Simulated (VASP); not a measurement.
# K2SO4 (Cmcm) in VASP: electric field gradients with r2SCAN

Aim: the electric field gradients of K2SO4 with r2SCAN.

All numbers are computed with VASP 6.6.1; they aren't measurements. Logs are shortened: lines on timing, memory, paths and dates and some standing lists are left out, and cuts for length are marked.

### 1 The cell of the first run

The structure is orthorhombic, space group Cmcm (No. 63). The conventional cell has a = 5.886 Å, b = 9.877 Å, c = 7.867 Å, α = 90.00°, β = 90.00°, γ = 90.00°. K (site symmetry m2m) has 10 O at 2.77 to 3.26 Å and 3 S at 3.33 to 3.38 Å and 2 K at 3.64 Å within 3.7 Å. Within 4.1 Å of K (site symmetry 2/m) lie 12 O at 2.70 to 4.09 Å and 8 K at 3.64 to 4.01 Å and 6 S at 3.85 to 3.96 Å. Within 2.0 Å of S (site symmetry m2m) lie 4 O at 1.47 to 1.49 Å. Within 2.0 Å of O (site symmetry m) lie 1 S at 1.49 Å. O (site symmetry m) has 1 S at 1.47 Å within 2.0 Å.

### 2 Electric field gradients, r2SCAN

POSCAR reads:

```
K2SO4
1.0
    2.9429233700     -4.9384700400      0.0000000000
    2.9429233700      4.9384700400      0.0000000000
    0.0000000000      0.0000000000      7.8667180500
K S O
4 2 8
Direct
    0.3096478900      0.6903521100      0.7500000000
    0.0000000000      0.0000000000      0.0000000000
    0.0000000000      0.0000000000      0.5000000000
    0.6903521100      0.3096478900      0.2500000000
    0.3479180400      0.6520819600      0.2500000000
    0.6520819600      0.3479180400      0.7500000000
    0.2303667400      0.3592379000      0.2500000000
    0.2619015100      0.7380984900      0.4030955600
    0.2619015100      0.7380984900      0.0969044400
    0.6407621000      0.7696332600      0.2500000000
    0.3592379000      0.2303667400      0.7500000000
    0.7380984900      0.2619015100      0.5969044400
    0.7380984900      0.2619015100      0.9030955600
    0.7696332600      0.6407621000      0.7500000000
```

INCAR.step1 reads:

```
SYSTEM = K2SO4
PREC = Accurate
ENCUT = 520
ISMEAR = -1
SIGMA = 0.02
LREAL = .FALSE.
LASPH = .TRUE.
NELM = 100
NBANDS = 61
GGA = PE
ALGO = Normal
EDIFF = 1E-4
LWAVE = .TRUE.
LCHARG = .FALSE.
LUSENCCL = .FALSE.
```

INCAR.step2 reads:

```
SYSTEM = K2SO4
PREC = Accurate
ENCUT = 520
EDIFF = 1E-8
ISMEAR = -1
SIGMA = 0.02
LREAL = .FALSE.
LASPH = .TRUE.
NELM = 100
ALGO = Normal
ISIF = 2
LWAVE = .FALSE.
LCHARG = .FALSE.
METAGGA = R2SCAN
LMIXTAU = .TRUE.
LEFG = .TRUE.
NBANDS = 61
ISTART = 1
LUSENCCL = .FALSE.
```

KPOINTS reads:

```
Automatic mesh
0
G
  4 4 3
  0 0 0
```

Potentials or basis: VASP PAW PBE potentials, release 64 (K_sv, S, O).

Run with:

```
$ cat potpaw_PBE.64/K_sv/POTCAR potpaw_PBE.64/S/POTCAR potpaw_PBE.64/O/POTCAR > POTCAR
$ cp INCAR.step1 INCAR
$ mpirun -np 1 vasp_std > vasp.out
$ cp INCAR.step2 INCAR
$ mpirun -np 1 vasp_std > vasp.out
```

OUTCAR:

```text
SYSTEM = K2SO4
   PREC = Accurate
   ENCUT = 520
   EDIFF = 1E-8
   ISMEAR = -1
   LREAL = .FALSE.
   LASPH = .TRUE.
   NELM = 100
   ISIF = 2
   METAGGA = R2SCAN
   ISTART = 1

 ion  position               nearest neighbor table
   1  0.310  0.690  0.750-   8 2.77   9 2.77  11 2.79  14 2.79   2 3.64   3 3.64
   2  0.000  0.000  0.000-   9 2.70  13 2.70  10 2.70  11 2.70   7 2.70  14 2.70   1 3.64   4 3.64

   3  0.000  0.000  0.500-   8 2.70  12 2.70  10 2.70  11 2.70   7 2.70  14 2.70   1 3.64   4 3.64

   4  0.690  0.310  0.250-  12 2.77  13 2.77   7 2.79  10 2.79   2 3.64   3 3.64
   5  0.348  0.652  0.250-   8 1.47   9 1.47   7 1.49  10 1.49
   6  0.652  0.348  0.750-  12 1.47  13 1.47  11 1.49  14 1.49
   7  0.230  0.359  0.250-   5 1.49   3 2.70   2 2.70   4 2.79
   8  0.262  0.738  0.403-   5 1.47   3 2.70   1 2.77
   9  0.262  0.738  0.097-   5 1.47   2 2.70   1 2.77
  10  0.641  0.770  0.250-   5 1.49   3 2.70   2 2.70   4 2.79
  11  0.359  0.230  0.750-   6 1.49   3 2.70   2 2.70   1 2.79
  12  0.738  0.262  0.597-   6 1.47   3 2.70   4 2.77
  13  0.738  0.262  0.903-   6 1.47   2 2.70   4 2.77
  14  0.770  0.641  0.750-   6 1.49   3 2.70   2 2.70   1 2.79

  LATTYP: Found a base centered orthorhombic cell.
 ALAT       =     5.8858467400
 B/A-ratio  =     1.6780831232
 C/A-ratio  =     1.3365482313

  Lattice vectors:

 A1 = (   2.9429233700,  -4.9384700400,   0.0000000000)
 A2 = (   2.9429233700,   4.9384700400,   0.0000000000)
 A3 = (   0.0000000000,   0.0000000000,   7.8667180500)

Analysis of symmetry for initial positions (statically):
=====================================================================
 Subroutine PRICEL returns:
 Original cell was already a primitive cell.

 Routine SETGRP: Setting up the symmetry group for a
 base centered orthorhombic supercell.

 Subroutine GETGRP returns: Found  8 space group operations
 (whereof  4 operations were pure point group operations)
 out of a pool of  8 trial point group operations.

The static configuration has the point symmetry C_2h.
 The point group associated with its full space group is D_2h.

Analysis of symmetry for dynamics (positions and initial velocities):
=====================================================================
 Subroutine PRICEL returns:
 Original cell was already a primitive cell.

 Routine SETGRP: Setting up the symmetry group for a
 base centered orthorhombic supercell.

 Subroutine GETGRP returns: Found  8 space group operations
 (whereof  4 operations were pure point group operations)
 out of a pool of  8 trial point group operations.

The dynamic configuration has the point symmetry C_2h.
 The point group associated with its full space group is D_2h.

 Subroutine INISYM returns: Found  8 space group operations
 (whereof  4 operations are pure point group operations),
 and found     1 'primitive' translations

----------------------------------------------------------------------------------------

                                     Primitive cell

  volume of cell :     228.6625

  direct lattice vectors                    reciprocal lattice vectors
     2.942923370 -4.938470040  0.000000000     0.169899089 -0.101245932  0.000000000
     2.942923370  4.938470040  0.000000000     0.169899089  0.101245932 -0.000000000
     0.000000000  0.000000000  7.866718050    -0.000000000  0.000000000  0.127117814

  length of vectors
     5.748850694  5.748850694  7.866718050     0.197778763  0.197778763  0.127117814

  position of ions in fractional coordinates (direct lattice)
     0.309647890  0.690352110  0.750000000
     0.000000000  0.000000000  0.000000000
     0.000000000  0.000000000  0.500000000
     0.690352110  0.309647890  0.250000000
[... 115 lines left out ...]
   AEXX    =    0.0000 exact exchange contribution
   IVDW    =     0    specifies the selected vdW correction
   LEPSILON=     F    determine dielectric tensor
   LRPA    =     F    only Hartree local field effects (RPA)
 non-spin polarized calculation
  energy-cutoff  :      520.00
  volume of cell :      228.66
 maximum number of plane-waves:      6187
 NGX is ok and might be reduce to    48
   NGX = 21   NGY = 21   NGZ = 29

 number of electron      95.9999995 magnetization

 Free energy of the ion-electron system (eV)
  ---------------------------------------------------
  ext. energy  EPLUGINS =         0.00000000
  ---------------------------------------------------
  free energy    TOTEN  =      -116.35055895 eV

  energy without entropy =     -116.35055895  energy(sigma->0) =     -116.35055895

 E-fermi :  -0.2079     XC(G=0):  -9.2322

 val. band max:       -0.6466326235   @ k =   0.0000   0.0000   0.0000
 cond. band min:       5.2508005755   @ k =   0.0000   0.0000   0.0000
 fundamental gap:      5.8974331990
 Fermi energy:        -0.2079212918

 k-point     1 :       0.0000    0.0000    0.0000
  band No.  band energies     occupation
      1     -29.3941      2.00000
      2     -29.3875      2.00000
      3     -29.0460      2.00000
      4     -29.0300      2.00000
      5     -24.3845      2.00000
      6     -24.3799      2.00000
[... 871 lines left out ...]
     59       9.4358      0.00000
     60       9.5501      0.00000
 [bands above 60 left out]

------------------------ aborting loop because EDIFF is reached ----------------------------------------

  FORCE on cell =-STRESS in cart. coord.  units (eV):
  Direction    XX          YY          ZZ          XY          YZ          ZX
  --------------------------------------------------------------------------------------
  -------------------------------------------------------------------------------------
  Total        0.1403863      0.2719287      0.2314802      0.0000000      0.0000000      0.0000000
  in kB        0.9836497      1.9053323      1.6219202      0.0000000      0.0000000      0.0000000
  external PRESSURE =       1.5036341 kB  Pullay stress =       0.0000000 kB

 VOLUME and BASIS-vectors are now :
 -----------------------------------------------------------------------------
  energy-cutoff  :      520.00
  volume of cell :      228.66
      direct lattice vectors                 reciprocal lattice vectors
     2.942923370 -4.938470040  0.000000000     0.169899089 -0.101245932  0.000000000
     2.942923370  4.938470040  0.000000000     0.169899089  0.101245932 -0.000000000
     0.000000000  0.000000000  7.866718050    -0.000000000  0.000000000  0.127117814

 POSITION                                       TOTAL-FORCE (eV/Angst)
 -----------------------------------------------------------------------------------
      2.94292      1.88010      5.90004         0.000000      0.015198     -0.000000
      0.00000      0.00000      0.00000         0.000000     -0.000000     -0.000000
      0.00000      0.00000      3.93336         0.000000     -0.000000     -0.000000
      2.94292     -1.88010      1.96668         0.000000     -0.015198     -0.000000
      2.94292      1.50210      1.96668         0.000000     -0.009550     -0.000000
      2.94292     -1.50210      5.90004         0.000000      0.009550     -0.000000
      1.73516      0.63643      1.96668        -0.026456     -0.024990     -0.000000
      2.94292      2.35168      3.17104         0.000000      0.030114      0.018988
      2.94292      2.35168      0.76232         0.000000      0.030114     -0.018988
      4.15069      0.63643      1.96668         0.026456     -0.024990      0.000000
      1.73516     -0.63643      5.90004        -0.026456      0.024990     -0.000000
      2.94292     -2.35168      4.69568         0.000000     -0.030114     -0.018988
      2.94292     -2.35168      7.10440         0.000000     -0.030114      0.018988
      4.15069     -0.63643      5.90004         0.026456      0.024990      0.000000
 -----------------------------------------------------------------------------------
    total drift:                               -0.000000     -0.000000     -0.000000

  FREE ENERGIE OF THE ION-ELECTRON SYSTEM (eV)
  ---------------------------------------------------
  free  energy   TOTEN  =      -116.3505589510 eV

  energy  without entropy=     -116.3505589509  energy(sigma->0) =     -116.35055895

 Electric field gradients (V/A^2)
---------------------------------------------------------------------
 ion       V_xx      V_yy      V_zz      V_xy      V_xz      V_yz
---------------------------------------------------------------------
   1      13.909    -3.710   -10.198    -0.000     0.000     0.000
   2       3.035    -0.337    -2.698    -0.000     0.000    -1.282
   3       3.035    -0.337    -2.698    -0.000     0.000     1.282
   4      13.909    -3.710   -10.198    -0.000    -0.000     0.000
   5       5.692     0.032    -5.724     0.000     0.000    -0.000
   6       5.692     0.032    -5.724     0.000    -0.000     0.000
   7      66.974     4.089   -71.064    91.805    -0.000     0.000
   8     -62.991    -0.219    63.210     0.000     0.000    93.517
   9     -62.991    -0.219    63.210     0.000     0.000   -93.517
  10      66.974     4.089   -71.064   -91.805     0.000     0.000
  11      66.974     4.089   -71.064   -91.805    -0.000     0.000
  12     -62.991    -0.219    63.210    -0.000    -0.000    93.517
  13     -62.991    -0.219    63.210    -0.000     0.000   -93.517
  14      66.974     4.089   -71.064    91.805    -0.000     0.000
---------------------------------------------------------------------

 Electric field gradients after diagonalization (V/A^2)
 (convention: |V_zz| > |V_xx| > |V_yy|)
----------------------------------------------------------------------
 ion       V_xx      V_yy      V_zz     asymmetry (V_yy - V_xx)/ V_zz
----------------------------------------------------------------------
   1     -10.198    -3.710    13.909       0.466
   2       3.035     0.225    -3.260       0.862
   3       3.035     0.225    -3.260       0.862
   4     -10.198    -3.710    13.909       0.466
   5       5.692     0.032    -5.724       0.989
   6       5.692     0.032    -5.724       0.989
   7     -71.064   -61.508   132.572       0.072
   8     -67.253   -62.991   130.244       0.033
   9     -67.253   -62.991   130.244       0.033
  10     -71.064   -61.508   132.572       0.072
  11     -71.064   -61.508   132.572       0.072
  12     -67.253   -62.991   130.244       0.033
  13     -67.253   -62.991   130.244       0.033
  14     -71.064   -61.508   132.572       0.072
----------------------------------------------------------------------

           NMR quadrupolar parameters

 Cq : quadrupolar parameter    Cq=e*Q*V_zz/h
 eta: asymmetry parameters     (V_yy - V_xx)/ V_zz
 Q  : nuclear electric quadrupole moment in mb (millibarn)
----------------------------------------------------------------------
 ion       Cq(MHz)       eta       Q (mb)
----------------------------------------------------------------------
   1       0.034       0.466       1.000
   2      -0.008       0.862       1.000
   3      -0.008       0.862       1.000
   4       0.034       0.466       1.000
   5      -0.014       0.989       1.000
   6      -0.014       0.989       1.000
   7       0.321       0.072       1.000
   8       0.315       0.033       1.000
   9       0.315       0.033       1.000
  10       0.321       0.072       1.000
  11       0.321       0.072       1.000
  12       0.315       0.033       1.000
  13       0.315       0.033       1.000
  14       0.321       0.072       1.000
----------------------------------------------------------------------
```

It took 91 s on 1 × NVIDIA H100 80GB with 1 thread of AMD EPYC 7R13 (Zen 3), shared host; peak memory 1.4 GiB.

Results:

```
Free energy                             : -116.3506 eV
Pressure                                : 0.2 GPa
Largest force                           : 0.036 eV/Å
Band gap on the k mesh                  : 5.90 eV
Largest electric field gradient by atom : K +13.9, -3.3 (each value once); S -5.7; O +132.6, +130.2 (each value once) V/Å²
```

Forces on the atoms (eV/Å):
```
K    0.000  0.015  0.000
K    0.000  0.000  0.000
K    0.000  0.000  0.000
K    0.000 -0.015  0.000
S    0.000 -0.010  0.000
S    0.000  0.010  0.000
O   -0.026 -0.025  0.000
O    0.000  0.030  0.019
O    0.000  0.030 -0.019
O    0.026 -0.025  0.000
O   -0.026  0.025  0.000
O    0.000 -0.030 -0.019
O    0.000 -0.030  0.019
O    0.026  0.025  0.000
```

Stress tensor (GPa, compression positive):
```
0.10 0.00 0.00
0.00 0.19 0.00
0.00 0.00 0.16
```

Electric field gradients, principal values (V/Å²):
| atom | least | middle | greatest (by size) |
| --- | --- | --- | --- |
| 1 K | -3.710 | -10.198 | 13.909 |
| 2 K | 0.225 | 3.035 | -3.260 |
| 3 K | 0.225 | 3.035 | -3.260 |
| 4 K | -3.710 | -10.198 | 13.909 |
| 5 S | 0.032 | 5.692 | -5.724 |
| 6 S | 0.032 | 5.692 | -5.724 |
| 7 O | -61.508 | -71.064 | 132.572 |
| 8 O | -62.991 | -67.253 | 130.244 |
| 9 O | -62.991 | -67.253 | 130.244 |
| 10 O | -61.508 | -71.064 | 132.572 |
| 11 O | -61.508 | -71.064 | 132.572 |
| 12 O | -62.991 | -67.253 | 130.244 |
| 13 O | -62.991 | -67.253 | 130.244 |
| 14 O | -61.508 | -71.064 | 132.572 |

Caveat: without QUAD_EFG the Cq values of the log hold for a quadrupole moment of 1 mb, not for the nuclei; the PAW data sets were made with another functional, which shifts forces and pressure a little; an odd mesh through Γ misses points on the zone boundary, where band edges can lie.
